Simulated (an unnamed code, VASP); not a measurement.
# Cross-check of ZnO (zincite) between VASP and the unnamed code, part 2 of 2

Wanted: the spread between two codes on one cell, functional and k mesh. The cell is taken from a series of runs on this material, whose earlier steps may have relaxed, scaled, displaced or heated it; both programs get it as it stands.

VASP 6.6.1 and the unnamed code.

So far. Step 5 (VASP: single point, PBE, pair 2): The run ends at a pressure of 12.91 GPa, with forces up to 0.089 eV/Å.

## (6) the unnamed code: single point, PBE, pair 2

Level of this step: the unnamed code beside VASP: Kohn-Sham DFT, plane waves, PBE (unnamed code).

The same cell, functional and mesh now go to the unnamed code, which takes its cutoff from its data sets.

The cell is taken from a series of runs on this material, whose earlier steps may have relaxed, scaled, displaced or heated it; both programs get it as it stands.

Input file input.yaml:

```yaml
crystal:
  lattice:
    - [3.2053930491, 0.0, 0.0]
    - [-1.6026965246, 2.7759518096, 0.0]
    - [0.0, 0.0, 5.1353529565]
  atoms:
    - { symbol: Zn, position: [0.6666666667, 0.3333333333, 0.0] }
    - { symbol: Zn, position: [0.3333333333, 0.6666666667, 0.5] }
    - { symbol: O, position: [0.3333333333, 0.6666666667, 0.87901] }
    - { symbol: O, position: [0.6666666667, 0.3333333333, 0.37901] }
kpoints:
  mp_grid: { grid: [8, 8, 5] }
scf:
  occupations: { method: fixed }
hamiltonian:
  xc: pbe
  pseudopotentials: { kind: paw }
output:
  optics:
    e_range: [0, 14]
    de: 0.05
    sigma: 0.1
    nscf_kmesh: { grid: [9, 9, 5] }
    bands: { spectra_wanted_up_to: 14 }
```

Command:

```console
> dft run input.yaml --threads 4 --pin off --max-ram 8192MiB --backend cpu --events-out ev --progress --plain --runs-dir out
```

Numbers of over 12 decimals in the logs are rounded to 6 here.

What it wrote:

```text
[...]
Crystal: 4 atoms, lattice volume = 45.694 Å³
Basis set: ecut = 420 eV, 905 PW (Γ)
Bands: 22, of which v1, the nominal top of the filled ones, is band 18 counted from 1 (17 counted from 0)
Symmetry: 12 space group operations
[...]
k-points: 30 of 320 (time reversal used)
[...]
Fermi energy:    7.852655 eV
[...]
--- Band table (eV; the first three rows and the last of 30) ---
  k-point 0: bands = [... 14 lower, 6.9935, 7.7675, 7.8527, 7.8527, 8.7157, 13.2337, 16.2534, 20.9375]
  k-point 1: bands = [... 14 lower, 7.0768, 7.0768, 7.7723, 7.7723, 9.5514, 12.8876, 16.5617, 20.9312]
  k-point 2: bands = [... 14 lower, 7.2950, 7.2950, 7.5608, 7.5608, 10.8005, 11.9935, 17.4688, 18.9785]
  k-point 29: bands = [... 14 lower, 4.9256, 5.5089, 6.3737, 6.5771, 15.0632, 15.3941, 16.2471, 16.8245]
[key lines of the parts left out:]
SCF converged after 9 iterations
Free energy (F): -7773.569496 eV
```

Elapsed: 20 s, on 4 threads of Intel Xeon Platinum 8375C at 2.90GHz (Ice Lake), shared host; peak memory 0.77 GiB.

## (7) Comparison

Compared:

```
              quantity  unnamed  VASP  difference
gap on the k mesh (eV)   0.863  0.850      +0.013
```

A gap on the mesh is an upper bound, since the band edges may lie between its points.

## (8) the unnamed code: single point, PBE, pair 3

With cell and atoms fixed, the geometry can't cause a difference; cores, projectors, grids and the points listed under the comparison can. The cell compared in this pair holds 46.65 Å³, against 45.69 Å³ for the pair before.

The cell is taken from a series of runs on this material, whose earlier steps may have relaxed, scaled, displaced or heated it; both programs get it as it stands.

Changes to input.yaml since step 6:

```diff
@@ -2,5 +2,5 @@
   lattice:
-    - [3.2053930491, 0.0, 0.0]
-    - [-1.6026965246, 2.7759518096, 0.0]
-    - [0.0, 0.0, 5.1353529565]
+    - [3.2274999067, 0.0, 0.0]
+    - [-1.6137499533, 2.7950969099, 0.0]
+    - [0.0, 0.0, 5.170770303]
   atoms:
```

What it wrote:

```text
[...]
Crystal: 4 atoms, lattice volume = 46.646 Å³
Basis set: ecut = 420 eV, 941 PW (Γ)
Bands: 22, of which v1, the nominal top of the filled ones, is band 18 counted from 1 (17 counted from 0)
Symmetry: 12 space group operations
[...]
k-points: 30 of 320 (time reversal used)
[...]
Fermi energy:    7.529957 eV
[...]
--- Band table (eV; the first three rows and the last of 30) ---
  k-point 0: bands = [... 14 lower, 6.6960, 7.4511, 7.5300, 7.5300, 8.3640, 12.8358, 15.8631, 20.5106]
  k-point 1: bands = [... 14 lower, 6.7773, 6.7773, 7.4528, 7.4528, 9.2008, 12.4965, 16.1677, 20.5037]
  k-point 2: bands = [... 14 lower, 6.9885, 6.9885, 7.2464, 7.2464, 10.4377, 11.6158, 17.0677, 18.5679]
  k-point 29: bands = [... 14 lower, 4.6675, 5.2436, 6.0953, 6.2943, 14.6831, 15.0213, 15.8462, 16.3544]
[key lines of the parts left out:]
SCF converged after 9 iterations
Free energy (F): -7773.627774 eV
```

Wall time 20 s (4 threads of Intel Xeon Platinum 8375C at 2.90GHz (Ice Lake), shared host); peak memory 0.79 GiB.

## (9) VASP: single point, PBE, pair 3

The same cell, functional and mesh now go to VASP, with its own data sets.

Input file INCAR:

```
SYSTEM = ZnO
PREC = Accurate
ENCUT = 520
EDIFF = 1E-06
NELM = 120
ISMEAR = 0
SIGMA = 0.01
LREAL = .FALSE.
ALGO = Normal
GGA = PE
NBANDS = 24
LORBIT = 11
LWAVE = .FALSE.
LCHARG = .FALSE.
ISIF = 2
LASPH = .TRUE.
GGA_COMPAT = .FALSE.
EFERMI = MIDGAP
KPAR = 2
```

Input file POSCAR:

```
ZnO
1.0
    3.2274999067      0.0000000000      0.0000000000
   -1.6137499533      2.7950969099      0.0000000000
    0.0000000000      0.0000000000      5.1707703030
Zn O
2 2
Direct
    0.6666666666      0.3333333332      0.0000000000
    0.3333333332      0.6666666666      0.5000000000
    0.3333333332      0.6666666666      0.8790100000
    0.6666666666      0.3333333332      0.3790100000
```

Input file KPOINTS:

```
Automatic mesh
0
Gamma
8 8 5
0 0 0
```

Potentials, in the order of the species: Zn and O (PBE family, release 64).

Command:

```console
> mpirun -np 2 vasp_std
```

What it wrote:

```text
[... set-up lines as in an earlier step ...]
 entering main loop
       N       E                     dE             d eps       ncg     rms          rms(c)
DAV:   1     0.286355675587E+03    0.28636E+03   -0.18763E+04  1448   0.220E+03
DAV:   2     0.702927013319E+01   -0.27933E+03   -0.26480E+03  1544   0.426E+02
DAV:   3    -0.206025381748E+02   -0.27632E+02   -0.27413E+02  1648   0.141E+02
DAV:   4    -0.210186588415E+02   -0.41612E+00   -0.41595E+00  1688   0.183E+01
[...]
DAV:  13    -0.177758797194E+02    0.64626E-05   -0.26765E-05  2008   0.120E-01    0.105E-02
DAV:  14    -0.177758794266E+02    0.29271E-06   -0.11723E-05  1616   0.383E-02    0.358E-03
DAV:  15    -0.177758789959E+02    0.43074E-06   -0.94210E-07  1016   0.949E-03
   1 F= -.17775879E+02 E0= -.17775879E+02  d E =0.000000E+00
```

OUTCAR, selected parts (step 9):

```text
  Total        2.5149261      2.5149261      3.0564584      0.0000000      0.0000000      0.0000000
  in kB       86.3808460     86.3808460    104.9810021      0.0000000      0.0000000      0.0000000
  external PRESSURE =      92.5808980 kB  Pullay stress =       0.0000000 kB

 POSITION                                       TOTAL-FORCE (eV/Angst)
 -----------------------------------------------------------------------------------
      1.61375      0.93170      0.00000        -0.000000     -0.000000     -0.081485
     -0.00000      1.86340      2.58539         0.000000      0.000000     -0.081485
     -0.00000      1.86340      4.54516         0.000000      0.000000      0.081485
      1.61375      0.93170      1.95977        -0.000000      0.000000      0.081485
 -----------------------------------------------------------------------------------
    total drift:                                0.000001      0.000002      0.000023

  FREE ENERGIE OF THE ION-ELECTRON SYSTEM (eV)
  ---------------------------------------------------
  free  energy   TOTEN  =       -17.7758789959 eV

  energy  without entropy=      -17.7758789959  energy(sigma->0) =      -17.77587900

[... 1 part as in an earlier step ...]

[... 2 further parts left out ...]
[key lines of the parts left out:]
E-fermi :   1.7972
```

The run ends at a pressure of 9.26 GPa, with forces up to 0.081 eV/Å.

## (10) Side by side

Both answers:

```
              quantity  unnamed  VASP  difference
gap on the k mesh (eV)   0.834  0.820      +0.015
```

A gap on the mesh is an upper bound, since the band edges may lie between its points.

## (11) Results

```yaml
difference_in_gap_on_the_k_mesh_single_point_pbe_pair_1: 0.013 eV
difference_in_gap_on_the_k_mesh_single_point_pbe_pair_2: 0.013 eV
difference_in_gap_on_the_k_mesh_single_point_pbe_pair_3: 0.015 eV
```

In words: The difference in gap on the k mesh is 0.015 eV (single point, PBE, pair 3), within the 0.08 eV picked in this series as the mark of a large difference. 3 further pairs of this series are not shown here. Such differences can come from data sets, numerical settings and the points named under the comparisons, not from the functional's error against experiment.

[Lines on the potential files, build, host, timing and source positions are cut from VASP's logs without a mark.]

[Logs are printed without paths, hosts, clocks, repeated set-up lines and the standing remarks that a program may print on its own settings, such as how far it seeks lower states.]

[Hosts, paths, dates, database ids (printed as entryN), source tags and the programs' standing remarks are cut or masked in the printed files.]

[VASP runs that did not converge can be left out without a line of their own.]
